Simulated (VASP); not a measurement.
# Pa in VASP: further runs, part 3 of 3

VASP 6.6.1. Earlier steps stand in the parts before.

### Step 4. Molecular dynamics, PBE

Input file INCAR:

```
PREC = Accurate
ENCUT = 520
EDIFF = 1E-5
ISMEAR = -1
SIGMA = 0.08
LREAL = False
LASPH = True
NELM = 100
ALGO = Fast
ISIF = 2
LWAVE = False
LCHARG = False
GGA = PE
IBRION = 0
NSW = 20
POTIM = 1.5
TEBEG = 1200.0
TEEND = 1200.0
ISYM = 0
NELMIN = 4
RANDOM_SEED = 854827 0 0
MDALGO = 1
ANDERSEN_PROB = 0.0
```

Input file KPOINTS:

```
regular mesh
0
Gamma
  4 4 7
```

Input file POSCAR:

```
Pa
1.0
   -3.9250000000      3.9250000000      3.2380000000
    3.9250000000     -3.9250000000      3.2380000000
    1.9625000000      1.9625000000     -1.6190000000
Pa
4
Direct
    0.0000000000      0.0000000000      0.0000000000
    0.0000000000      0.5000000000      0.0000000000
    0.5000000000      0.0000000000      0.0000000000
    0.5000000000      0.5000000000      0.0000000000
```

Potentials or basis: VASP PAW PBE potentials, release 64 (Pa).

Run with:

```
cat potpaw_PBE.64/Pa/POTCAR > POTCAR
mpirun -np 1 vasp_std > vasp.out
```

OUTCAR:

```text
PREC = Accurate
   ENCUT = 520
   EDIFF = 1E-5
   ISMEAR = -1
   LREAL = False
   LASPH = True
   NELM = 100
   ISIF = 2
   GGA = PE
   IBRION = 0
   NSW = 20
   POTIM = 1.5
   TEBEG = 1200.0
   ISYM = 0
   NELMIN = 4

 ion  position               nearest neighbor table
   1  0.000  0.000  0.000-   4 3.21   2 3.21   3 3.21   2 3.21   3 3.21   4 3.21   4 3.24   4 3.24

   2  0.000  0.500  0.000-   3 3.21   1 3.21   4 3.21   1 3.21   4 3.21   3 3.21   3 3.24   3 3.24

   3  0.500  0.000  0.000-   2 3.21   1 3.21   4 3.21   4 3.21   1 3.21   2 3.21   2 3.24   2 3.24

   4  0.500  0.500  0.000-   1 3.21   2 3.21   3 3.21   3 3.21   2 3.21   1 3.21   1 3.24   1 3.24

IMPORTANT INFORMATION: All symmetrisations will be switched off!
NOSYMM: (Re-)initialisation of all symmetry stuff for point group C_1.

----------------------------------------------------------------------------------------

                                     Primitive cell

  volume of cell :      99.7668

  direct lattice vectors                    reciprocal lattice vectors
    -3.925000000  3.925000000  3.238000000     0.000000000  0.127388535  0.154416306
     3.925000000 -3.925000000  3.238000000     0.127388535  0.000000000  0.154416306
     1.962500000  1.962500000 -1.619000000     0.254777070  0.254777070  0.000000000

[... 275 lines left out ...]
  ---------------------------------------------------
  total energy   ETOTAL =       -37.153475 eV

[... ionic steps 4 to 17 ...]

--------------------------------------- Ionic step       18  -------------------------------------------

 number of electron      52.0000000 magnetization

------------------------ aborting loop because EDIFF is reached ----------------------------------------
[... 91 lines left out ...]
--------------------------------------- Ionic step       20  -------------------------------------------

 number of electron      52.0000000 magnetization

 Free energy of the ion-electron system (eV)
  ---------------------------------------------------
  ext. energy  EPLUGINS =         0.00000000
  ---------------------------------------------------
  free energy    TOTEN  =       -37.54023511 eV

  energy without entropy =      -37.30551704  energy(sigma->0) =      -37.42287607

 E-fermi :  12.8237     XC(G=0): -12.1535

 val. band max:       12.8228586970   @ k =   0.5000   0.2500   0.2857
 cond. band min:      12.8241030086   @ k =  -0.2500   0.5000  -0.2857
 fundamental gap:      0.0012443116
 Fermi energy:        12.8237192553

 k-point     1 :       0.0000    0.0000    0.0000
  band No.  band energies     occupation
      1     -29.2216      2.00000
      2     -28.7872      2.00000
      3     -28.6418      2.00000
      4     -28.6295      2.00000
      5      -7.5475      2.00000
      6      -7.5218      2.00000
[... 805 lines left out ...]
     30      13.2822      0.00646
     31      13.4856      0.00051

 [... further k-points ...]
[... 5 lines left out ...]
  --------------------------------------------------------------------------------------
  -------------------------------------------------------------------------------------
  Total       -0.1470187      0.1332228     -0.6471860     -0.0682415      0.4175246      0.5880353
  in kB       -2.3610060      2.1394533    -10.3933015     -1.0959059      6.7051186      9.4433878
  external PRESSURE =      -3.5382847 kB  Pullay stress =       0.0000000 kB
[... 25 lines left out ...]
  ENERGY OF THE ELECTRON-ION-THERMOSTAT SYSTEM (eV)
  ---------------------------------------------------
% ion-electron   TOTEN  =       -37.540235  see above
  kinetic energy EKIN   =         0.386838
  kin. lattice  EKIN_LAT=         0.000000  (temperature  997.57 K)
  nose potential ES     =         0.000000
  nose kinetic   EPS    =         0.000000
  ---------------------------------------------------
  total energy   ETOTAL =       -37.153397 eV
```

CONTCAR:

```text
Pa
   1.00000000000000
    -3.9249999999999998    3.9249999999999998    3.2380000000000000
     3.9249999999999998   -3.9249999999999998    3.2380000000000000
     1.9624999999999999    1.9624999999999999   -1.6190000000000000
  Pa
     4
Direct
    -0.0090587282771860   -0.0008070274631313   -0.0213004487620766
     0.0043569604415659    0.5045591110300081   -0.0035685102914449
     0.5169001266828454   -0.0033240157989211    0.0161364543094163
     0.4878016411527746    0.4995719322320444    0.0087325047441054

 -0.39947461E-03 -0.24165896E-02  0.97268299E-04
 -0.10870447E-03 -0.31792335E-03  0.11689789E-02
 -0.15065029E-02  0.36598551E-02  0.61687384E-03
  0.20146819E-02 -0.92534207E-03 -0.18831210E-02

           1
   1.50000000000000
  0.10000000E+01  0.00000000E+00  0.00000000E+00  0.00000000E+00
  0.99050203E+00  0.99913917E+00  0.97762335E+00
  0.45669749E-02  0.50480910E+00  0.99626845E+00
  0.51774235E+00  0.99653100E+00  0.16959391E-01
  0.48718865E+00  0.49952073E+00  0.91488130E-02
  0.00000000E+00  0.00000000E+00  0.00000000E+00
  0.00000000E+00  0.00000000E+00  0.00000000E+00
  0.00000000E+00  0.00000000E+00  0.00000000E+00
  0.00000000E+00  0.00000000E+00  0.00000000E+00
  0.00000000E+00  0.00000000E+00  0.00000000E+00
  0.00000000E+00  0.00000000E+00  0.00000000E+00
  0.00000000E+00  0.00000000E+00  0.00000000E+00
  0.00000000E+00  0.00000000E+00  0.00000000E+00
```

It took 25 min on 1 thread of AMD EPYC 9R45 (Zen 5), shared host; peak memory 0.48 GiB.

The path:
| step | potential energy change (eV) | largest force (eV/Å) | pressure (GPa) | volume (Å³) | temperature (K) |
| --- | --- | --- | --- | --- | --- |
| 1 | 0.0000 | 0.0017 | -0.38 | 99.77 | 1200 |
| 2 | -0.0007 | 0.0391 | -0.71 | 99.77 | 1199 |
| 3 | -0.0001 | 0.0759 | -0.68 | 99.77 | 1197 |
| 4 | 0.0011 | 0.1101 | -0.69 | 99.77 | 1194 |
| 5 | 0.0028 | 0.1448 | -0.70 | 99.77 | 1190 |
| 6 | 0.0049 | 0.1812 | -0.69 | 99.77 | 1185 |
| 7 | 0.0075 | 0.2185 | -0.67 | 99.77 | 1178 |
| 8 | 0.0105 | 0.2560 | -0.65 | 99.77 | 1170 |
| 9 | 0.0139 | 0.2910 | -0.64 | 99.77 | 1161 |
| 10 | 0.0178 | 0.3262 | -0.63 | 99.77 | 1151 |
| 11 | 0.0221 | 0.3608 | -0.61 | 99.77 | 1140 |
| 12 | 0.0268 | 0.3959 | -0.58 | 99.77 | 1128 |
| 13 | 0.0319 | 0.4317 | -0.56 | 99.77 | 1115 |
| 14 | 0.0374 | 0.4666 | -0.53 | 99.77 | 1101 |
| 15 | 0.0433 | 0.5003 | -0.51 | 99.77 | 1086 |
| 16 | 0.0495 | 0.5341 | -0.48 | 99.77 | 1070 |
| 17 | 0.0560 | 0.5676 | -0.45 | 99.77 | 1053 |
| 18 | 0.0629 | 0.6003 | -0.42 | 99.77 | 1035 |
| 19 | 0.0701 | 0.6342 | -0.39 | 99.77 | 1017 |
| 20 | 0.0775 | 0.6670 | -0.35 | 99.77 | 998 |

Caveat: spin-orbit coupling is left out, which moves the levels of the heavy elements.

### Step 5. Single point, PBE

Input file INCAR:

```
SYSTEM = Pa
  PREC = Accurate
  ENCUT = 520
  EDIFF = 1E-6
  ISMEAR = -1
  SIGMA = 0.08
  LREAL = .FALSE.
  LASPH = .TRUE.
  NELM = 100
  ALGO = Normal
  ISIF = 2
  LWAVE = .FALSE.
  LCHARG = .FALSE.
  GGA = PE
  NBANDS = 34
```

Input file KPOINTS:

```
Automatic mesh
0
G
  4 4 7
  0 0 0
```

Input file POSCAR:

```
Pa
1.0
   -3.9250000000      3.9250000000      3.2380000000
    3.9250000000     -3.9250000000      3.2380000000
    1.9625000000      1.9625000000     -1.6190000000
Pa
4
Direct
    0.0073470847      0.0021120529      0.0015977070
   -0.0005755305      0.5014968262     -0.0064866242
    0.4928303402     -0.0047589591      0.0010884076
    0.5003979781      0.5011500801      0.0038002548
```

Run with:

```
cat potpaw_PBE.64/Pa/POTCAR > POTCAR
mpirun -np 1 vasp_std > vasp.out
```

It took 2.9 min on 1 thread of AMD EPYC 9R45 (Zen 5), shared host; peak memory 0.31 GiB.

Results (log left out):

* Free energy: -37.6028 eV
* Pressure: -0.7 GPa
* Largest force: 0.381 eV/Å
* Band gap on the k mesh: zero (bands 26 and 27 overlap by 0.84 eV)

Forces in eV/Å, atoms in the order of the input:
```
Pa   0.146 -0.185 -0.192
Pa  -0.074  0.016 -0.278
Pa  -0.071  0.129  0.351
Pa   0.000  0.040  0.119
```

Stress tensor (GPa, compression positive):
```
-0.35 -0.38  0.96
-0.38 -0.35  0.87
 0.96  0.87 -1.28
```

Levels at points of the mesh, in eV from the Fermi level:
```csv
k point,band 24,band 25,band 26,band 27,band 28,band 29
"(0.00, 0.00, 0.00)",-0.36,-0.36,-0.18,0.08,0.08,0.24
"(0.50, 0.00, 0.00)",-0.19,-0.07,0.01,0.09,0.11,0.28
"(0.00, 0.50, 0.00)",-0.17,-0.03,0.02,0.06,0.10,0.30
"(0.50, 0.50, 0.00)",-0.43,-0.33,-0.24,0.20,0.22,0.23
```

Caveat: spin-orbit coupling is left out, which moves the levels of the heavy elements.

### Step 6. The runs side by side

```csv
task,cell,gap on the mesh (eV),pressure (GPa),largest force (eV/Å)
single point,"as given, atomic positions A",none,-0.7,0.38
single point,"as given, atomic positions B",none,-0.5,0.74
molecular dynamics,"as given, atomic positions C",-,-,-
```

Alike in all rows: level PBE; potentials or basis VASP PAW PBE potentials, release 64 (Pa); no spin polarisation; k mesh 4 × 4 × 7; cutoff (eV) 520; smearing fermi-dirac 0.08 eV.

Caveats: spin-orbit coupling is left out, which moves the levels of the heavy elements.

Total energies depend on the potentials used, so only differences within one code and one set of settings carry meaning.
